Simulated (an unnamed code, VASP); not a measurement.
## K10Ca5Si31B10O87 (glassy 67SiO2-11B2O3-11CaO-11K2O (mol %)) in two plane-wave programs

Aim: how closely do two programs agree when they are given the same cell, functional and k mesh? Of the first pair: The structure shown is the start of the unnamed-code relaxation below; VASP solves that cell, so the two are compared at the walk's first step.

Calculated with the unnamed code; plane waves, with VASP 6.6.1 beside it; PBE.

## 1. Starting point

The cell holds 143 atoms: 31 Si, 10 B, 5 Ca, 10 K and 87 O. Cell: a = 12.803 Å, b = 12.452 Å, c = 12.881 Å, α = 86.0°, β = 89.9°, γ = 88.6°. As first built, before any earlier steps moved the atoms or strained the cell (in the runner's words): 143 atoms (31 Si, 10 B, 5 Ca, 10 K, 87 O) placed at random at 2.34 g/cm^3, melted at 3000 K for 20 ps at fixed volume with the Buckingham and Coulomb pair potential of Guillot and Sator (Geochim. Cosmochim. Acta 71, 1249 (2007)) with the boron terms of Wang et al. (J. Non-Cryst. Solids 498, 294 (2018)). Quenched from 3000 K to 300 K at 20 K/ps and fixed volume, held 10 ps at zero pressure.

## 2. The unnamed code: relaxation, PBE

The unnamed code runs on its default PAW (the set named soft_2) files.

The two programs are compared at the cell with which this relaxation starts, whose forces are those of its first step.

The input, input.yaml:

```yaml
crystal:
  lattice:
    - [12.80171, 0.15055, 0.00695]
    - [0.15206, 12.44342, 0.44706]
    - [0.00702, 0.44706, 12.87277]
  atoms:
    - { symbol: Si, position: [0.48697, 0.51358, 0.56965] }
    - { symbol: Si, position: [0.67561, 0.39261, 0.47831] }
    - { symbol: Si, position: [0.59631, 0.15199, 0.98717] }
    - { symbol: Si, position: [0.45387, 0.32888, 0.09361] }
    - { symbol: Si, position: [0.49816, 0.63446, 0.78529] }
    - { symbol: Si, position: [0.13832, 0.30196, 0.74722] }
    - { symbol: Si, position: [0.28639, 0.63484, 0.23275] }
    - { symbol: Si, position: [0.00261, 0.31393, 0.35882] }
    - { symbol: Si, position: [0.26087, 0.01354, 0.60448] }
    - { symbol: Si, position: [0.9179, 0.19663, 0.76904] }
    - { symbol: Si, position: [0.89375, 0.49404, 0.48908] }
    - { symbol: Si, position: [0.0635, 0.17856, 0.06705] }
    - { symbol: Si, position: [0.3066, 0.14879, 0.08481] }
    - { symbol: Si, position: [0.08152, 0.91773, 0.73141] }
    - { symbol: Si, position: [0.28104, 0.38812, 0.55851] }
    - { symbol: Si, position: [0.79159, 0.38897, 0.84551] }
    - { symbol: Si, position: [0.81101, 0.38621, 0.08201] }
    - { symbol: Si, position: [0.63218, 0.36275, 0.23839] }
    - { symbol: Si, position: [0.20428, 0.61194, 0.50552] }
    - { symbol: Si, position: [0.14948, 0.96984, 0.41003] }
    - { symbol: Si, position: [0.3696, 0.43807, 0.8945] }
    - { symbol: Si, position: [0.13041, 0.67315, 0.73506] }
    - { symbol: Si, position: [0.97864, 0.00084, 0.91847] }
    - { symbol: Si, position: [0.9756, 0.50359, 0.72931] }
    - { symbol: Si, position: [0.04234, 0.42341, 0.05121] }
    - { symbol: Si, position: [0.40372, 0.03367, 0.92163] }
    - { symbol: Si, position: [0.49632, 0.88203, 0.40202] }
    - { symbol: Si, position: [0.33982, 0.06413, 0.31592] }
    - { symbol: Si, position: [0.94853, 0.63215, 0.29226] }
    - { symbol: Si, position: [0.7051, 0.12391, 0.19998] }
[... 107 atom lines left out ...]
    - { symbol: O, position: [0.63281, 0.40474, 0.35721] }
    - { symbol: O, position: [0.94653, 0.39012, 0.44306] }
    - { symbol: O, position: [0.16146, 0.01335, 0.68585] }
    - { symbol: O, position: [0.33199, 0.65929, 0.11731] }
    - { symbol: O, position: [0.51665, 0.04737, 0.98436] }
    - { symbol: O, position: [0.2349, 0.51295, 0.26728] }
kpoints:
  mp_grid: { grid: [1, 1, 1] }
hamiltonian:
  xc: pbe
scf:
  occupations: { method: fixed }
output:
  forces: true
  eigenvalues: true
  stress: true
relax:
  f_tol: 0.05
  max_steps: 70
```

Launch:

```bash
dft run input.yaml --threads 4 --pin off --max-ram 8192MiB --backend cpu --events-out ev --progress --plain --runs-dir out
```

Numbers of over 12 decimals in the logs are rounded to 6 here.

Log:

```text
Warning: output.stress: scf.convergence.dr2_threshold = 1e-7 eV (the SCF's general default) is looser than the 1.08e-8 eV advised for a printed stress (1e-10 eV for each atom of the cell: 143, of which 108 are counted). What an SCF threshold leaves in a stress goes as its square root, and in the free energy as the threshold itself, and one threshold admits the most on a small cell: [figures from the program's tests c [...]
Engine: dft, x86_64-unknown-linux-gnu
Pseudopotentials: kind: paw
Pseudopotential: Si, paw, valence charge 4, recommended cutoff 420 eV (normal), Si.paw
Pseudopotential: B, paw, valence charge 3, recommended cutoff 420 eV (normal), B.paw
Pseudopotential: Ca, paw, valence charge 10, recommended cutoff 420 eV (normal), Ca.paw
Pseudopotential: K, paw, valence charge 9, recommended cutoff 420 eV (normal), K.paw
Pseudopotential: O, paw, valence charge 6, recommended cutoff 420 eV (normal), O.paw
Functional definition: PBE
  parameter kappa = 0.804
  parameter beta = 0.066725
  exchange = pbe_x(kappa = kappa, mu = beta*pi^2/3)
  correlation = pbe_c(beta = beta)
Crystal: 143 atoms, lattice volume = 2047.741 Å³
Basis set: ecut = 420 eV, 40039 PW (Γ), exchange–correlation on 180×180×180 points (8 copies of the dense FFT grid, shifted against one another)
Bands: 551, of which v1, the nominal top of the filled ones, is band 408 counted from 1 (407 counted from 0)
Symmetry: 1 space group operations
Space group: P1 (ITA 1), of the structure as read, at distance tolerance 1.3e-4 Å
k-points: 1
Non-local potential: Si, projectors of the file, l = 0: 2, l = 1: 2, l = 2: 2
Non-local potential: B, projectors of the file, l = 0: 2, l = 1: 2, l = 2: 1
Non-local potential: Ca, projectors of the file, l = 0: 3, l = 1: 2, l = 2: 2
Non-local potential: K, projectors of the file, l = 0: 3, l = 1: 2, l = 2: 2
Non-local potential: O, projectors of the file, l = 0: 2, l = 1: 2, l = 2: 1
PAW form: soft (Blöchl's): semilocal exchange-correlation on the pseudo side does not see the compensation charge
PAW one-centre angular grid: Si, 110 points (default); XC on 64 Gauss nodes
PAW one-centre angular grid: B, 110 points (default); XC on 64 Gauss nodes
PAW one-centre angular grid: Ca, 110 points (default); XC on 64 Gauss nodes
PAW one-centre angular grid: K, 110 points (default); XC on 64 Gauss nodes
PAW one-centre angular grid: O, 110 points (default); XC on 64 Gauss nodes
Initial density: superposition of atomic densities (neutral atoms: chi_scale 0, normalization atom), corrected by the library's trained network
Initial wavefunctions: pseudopotential atomic-orbital guess
Functional: x = pbe(κ = 0.804, μ = 0.219515), c = pbe(β = 0.066725)
SCF iter   1: F=—  HF=-95254.971845 eV  |F-HF|=—  |Δ(HF+E_count)|=         —  Δρ=2.03e-3  dr2=8.44e-2  ethr=1.77e-3  ⟨swp⟩=5.0  Hψ=1984  notcnv=0  defer=141
preconditioner: auto → Resta (q_TF=auto, 2.340 Å⁻¹)  ε∞=3.1  [insulator: Δε(μ)=3.465 eV  Ē_g=16.049 eV  n_scr=442 (ndim 8)  ℏωp=23.0 eV  f_vac=0.175  ε∞_Penn≈3.1]
SCF iter   2: F=—  HF=-95254.991583 eV  |F-HF|=—  |Δ(HF+E_count)|=   1.97e-2  Δρ=1.15e-3  dr2=2.37e-2  ethr=1.03e-5  ⟨swp⟩=3.0  Hψ=939  notcnv=0  defer=141
SCF iter   3: F=—  HF=-95254.998849 eV  |F-HF|=—  |Δ(HF+E_count)|=   7.27e-3  Δρ=5.26e-4  dr2=6.38e-3  ethr=2.90e-6  ⟨swp⟩=2.0  Hψ=717  notcnv=0  defer=141
SCF iter   4: F=—  HF=-95254.999760 eV  |F-HF|=—  |Δ(HF+E_count)|=   9.11e-4  Δρ=1.49e-4  dr2=6.46e-4  ethr=7.82e-7  ⟨swp⟩=2.0  Hψ=717  notcnv=0  defer=141
SCF iter   5: F=—  HF=-95254.999827 eV  |F-HF|=—  |Δ(HF+E_count)|=   6.65e-5  Δρ=9.57e-5  dr2=1.95e-4  ethr=7.92e-8  ⟨swp⟩=2.0  Hψ=740  notcnv=0  defer=141
SCF iter   6: F=-95254.999814 eV  HF=-95254.999821 eV  |F-HF|=7.38e-6  |Δ(HF+E_count)|=   5.31e-6  Δρ=3.49e-5  dr2=2.78e-5  ethr=7.66e-9  ⟨swp⟩=22.0  Hψ=4244  notcnv=0
SCF 1 converged in 6 iterations: F = -95254.999814 eV  dr2 = 2.78e-5
[...]
- { symbol: B, position: [0.981677, 0.112529, 0.454622] }
    - { symbol: B, position: [0.645935, 0.918518, 0.248081] }
    - { symbol: B, position: [0.894623, 0.206887, 0.199142] }
    - { symbol: B, position: [0.118076, 0.754475, 0.330839] }
    - { symbol: B, position: [0.411843, 0.662327, 0.420351] }
    - { symbol: Ca, position: [0.561011, 0.292538, 0.753014] }
    - { symbol: Ca, position: [0.345015, 0.782852, 0.609754] }
    - { symbol: Ca, position: [0.286651, 0.331758, 0.302950] }
    - { symbol: Ca, position: [0.583791, 0.129740, 0.424076] }
    - { symbol: Ca, position: [0.525336, 0.021677, 0.640330] }
    - { symbol: K, position: [0.678850, 0.660730, 0.306249] }
    - { symbol: K, position: [0.373192, 0.861667, 0.166068] }
    - { symbol: K, position: [0.960704, 0.808157, 0.501521] }
    - { symbol: K, position: [0.701106, 0.913695, 0.987706] }
    - { symbol: K, position: [0.916326, 0.682624, 0.028179] }
    - { symbol: K, position: [0.789014, 0.942953, 0.729687] }
    - { symbol: K, position: [0.722641, 0.593808, 0.690785] }
    - { symbol: K, position: [0.236137, 0.797327, 0.954089] }
    - { symbol: K, position: [0.925188, 0.931092, 0.192022] }
    - { symbol: K, position: [0.518515, 0.603433, 0.051272] }
    - { symbol: O, position: [0.919603, 0.456377, 0.079241] }
    - { symbol: O, position: [0.313911, 0.031388, 0.013470] }
    - { symbol: O, position: [0.991194, 0.155372, 0.169357] }
    - { symbol: O, position: [0.516915, 0.392345, 0.188211] }
    - { symbol: O, position: [0.383669, 0.446813, 0.608960] }
    - { symbol: O, position: [0.760884, 0.407712, 0.965284] }
    - { symbol: O, position: [0.071102, 0.515963, 0.956024] }
    - { symbol: O, position: [0.457973, 0.766825, 0.453768] }
    - { symbol: O, position: [0.470332, 0.180408, 0.550091] }
    - { symbol: O, position: [0.111716, 0.366636, 0.317077] }
    - { symbol: O, position: [0.074060, 0.934928, 0.858149] }
    - { symbol: O, position: [0.364616, 0.949723, 0.650621] }
    - { symbol: O, position: [0.039719, 0.223490, 0.732237] }
    - { symbol: O, position: [0.217912, 0.931420, 0.516464] }
    - { symbol: O, position: [0.125821, 0.685381, 0.435838] }
    - { symbol: O, position: [0.912879, 0.288321, 0.274872] }
    - { symbol: O, position: [0.824852, 0.118189, 0.240056] }
    - { symbol: O, position: [0.694439, 0.083849, 0.585228] }
    - { symbol: O, position: [0.541754, 0.252677, 0.046448] }
    - { symbol: O, position: [0.720998, 0.426054, 0.164425] }
    - { symbol: O, position: [0.549107, 0.955710, 0.481459] }
    - { symbol: O, position: [0.905502, 0.917094, 0.979439] }
    - { symbol: O, position: [0.336225, 0.229664, 0.980437] }
    - { symbol: O, position: [0.209987, 0.323479, 0.642669] }
[...]
- { symbol: O, position: [0.564450, 0.897228, 0.773983] }
    - { symbol: O, position: [0.683171, 0.107922, 0.076667] }
    - { symbol: O, position: [0.634843, 0.405483, 0.356334] }
    - { symbol: O, position: [0.945462, 0.389945, 0.442172] }
    - { symbol: O, position: [0.163364, 0.013104, 0.687027] }
    - { symbol: O, position: [0.328778, 0.659018, 0.117717] }
    - { symbol: O, position: [0.515268, 0.047497, 0.985006] }
    - { symbol: O, position: [0.232834, 0.512465, 0.267485] }
```

Elapsed: 2 min, on 4 threads of Intel Xeon Platinum 8488C (Sapphire Rapids), shared host; peak memory 3.2 GiB.

The column dr2 measures how far the density is from self-consistency, as an energy; F and HF (Harris–Foulkes) agree once it is small.

## 3. VASP: single point, PBE, start cell, pair 1

The same cell, functional and mesh now go to VASP, with its own data sets.

Lines of VASP's logs that name or quote its potential files are left out.

The input, INCAR:

```
SYSTEM = K10Ca5Si31B10O87
PREC = Accurate
ENCUT = 520
EDIFF = 1E-06
NELM = 120
ISMEAR = 0
SIGMA = 0.01
LREAL = Auto
ALGO = Normal
GGA = PE
NBANDS = 508
LORBIT = 11
LWAVE = .FALSE.
LCHARG = .FALSE.
ISIF = 2
LASPH = .TRUE.
GGA_COMPAT = .FALSE.
EFERMI = MIDGAP
```

The input, POSCAR:

```
K10Ca5Si31B10O87
1.0
   12.8017100000      0.1505500000      0.0069500000
    0.1520600000     12.4434200000      0.4470600000
    0.0070200000      0.4470600000     12.8727700000
Si B Ca K O
31 10 5 10 87
Direct
    0.4869666426      0.5135821221      0.5696531173
    0.6756082948      0.3926134149      0.4783106331
    0.5963076923      0.1519921272      0.9871695106
    0.4538716327      0.3288822925      0.0936096485
    0.4981609131      0.6344581119      0.7852930595
    0.1383204571      0.3019608210      0.7472163387
    0.2863860930      0.6348441814      0.2327468118
    0.0026125042      0.3139323151      0.3588221698
    0.2608712133      0.0135402448      0.6044801269
    0.9179009950      0.1966261308      0.7690432525
    0.8937511895      0.4940359880      0.4890808039
    0.0634976003      0.1785573895      0.0670510562
    0.3065981022      0.1487875569      0.0848109753
    0.0815215277      0.9177335103      0.7314083513
    0.2810376270      0.3881170563      0.5585072348
    0.7915909329      0.3889713640      0.8455060492
    0.8110086552      0.3862072417      0.0820107623
    0.6321785710      0.3627500344      0.2383896651
    0.2042773497      0.6119418587      0.5055171144
    0.1494837958      0.9698369465      0.4100271956
    0.3695996879      0.4380678092      0.8944996832
    0.1304107926      0.6731469960      0.7350598627
    0.9786368058      0.0008402900      0.9184676503
    0.9755965713      0.5035896118      0.7293134913
    0.0423425647      0.4234070124      0.0512102197
    0.4037202825      0.0336720666      0.9216307531
    0.4963209254      0.8820285044      0.4020215468
    0.3398163624      0.0641307104      0.3159201944
    0.9485313449      0.6321526388      0.2922601389
    0.7050975710      0.1239083954      0.1999806634
[... 107 atom lines left out ...]
    0.6328098192      0.4047389681      0.3572082286
    0.9465273065      0.3901198972      0.4430604007
    0.1614593566      0.0133464460      0.6858517006
    0.3319888848      0.6592860171      0.1173136994
    0.5166486853      0.0473704848      0.9843593759
    0.2349002280      0.5129494204      0.2672811116
```

The input, KPOINTS:

```
Automatic mesh
0
Gamma
1 1 1
0 0 0
```

PAW data sets: Si, B, Ca_sv, K_sv and O (PBE family, release 64).

Launch:

```bash
export OMP_NUM_THREADS=3
mpirun -np 1 vasp_gam
```

Log:

```text
[banner, memory and clock lines left out]
running    1 mpi-ranks, on    1 nodes
[...]
Offloading initialized ...    1 GPUs detected
[...]
LDA part: xc-table for (Slater+PW92), standard interpolation
 POSCAR, INCAR and KPOINTS ok, starting setup
[...]
entering main loop
       N       E                     dE             d eps       ncg     rms          rms(c)
DAV:   1     0.863877329923E+04    0.86388E+04   -0.47787E+05  1016   0.160E+03
DAV:   2    -0.318425611471E+03   -0.89572E+04   -0.86159E+04  1252   0.426E+02
DAV:   3    -0.116582026034E+04   -0.84739E+03   -0.84132E+03  1224   0.142E+02
DAV:   4    -0.119770060934E+04   -0.31880E+02   -0.31755E+02  1304   0.271E+01
[...]
DAV:  18    -0.106003298301E+04    0.68187E-05   -0.39454E-05  1240   0.967E-03    0.164E-02
DAV:  19    -0.106003298056E+04    0.24555E-05   -0.14395E-05  1352   0.880E-03    0.727E-03
DAV:  20    -0.106003298051E+04    0.50630E-07   -0.67713E-06  1176   0.724E-03
   1 F= -.10600330E+04 E0= -.10600330E+04  d E =0.000000E+00
```

From OUTCAR (step 3):

```text
  Total      -31.6801277     -7.1422145     -7.7107574     -0.4062268      0.3201348      0.9078186
  in kB      -24.7869102     -5.5881539     -6.0329887     -0.3178367      0.2504773      0.7102881
  external PRESSURE =     -12.1360176 kB  Pullay stress =       0.0000000 kB

  FREE ENERGIE OF THE ION-ELECTRON SYSTEM (eV)
  ---------------------------------------------------
  free  energy   TOTEN  =     -1060.0329805083 eV

  energy  without entropy=    -1060.0329805083  energy(sigma->0) =    -1060.03298051

[... 3 further parts left out ...]
[key lines of the parts left out:]
E-fermi :   3.1675
```

The run ends at a pressure of -1.21 GPa, with forces up to 0.42 eV/Å.

(Part 1 of 2 ends here.)

[Lines on the potential files, build, host, timing and source positions are cut from VASP's logs without a mark.]

[Logs are printed without paths, hosts, clocks, repeated set-up lines and the standing remarks that a program may print on its own settings, such as how far it seeks lower states.]

[Hosts, paths, dates, database ids (printed as entryN), source tags and the programs' standing remarks are cut or masked in the printed files.]

[VASP runs that did not converge can be left out without a line of their own.]
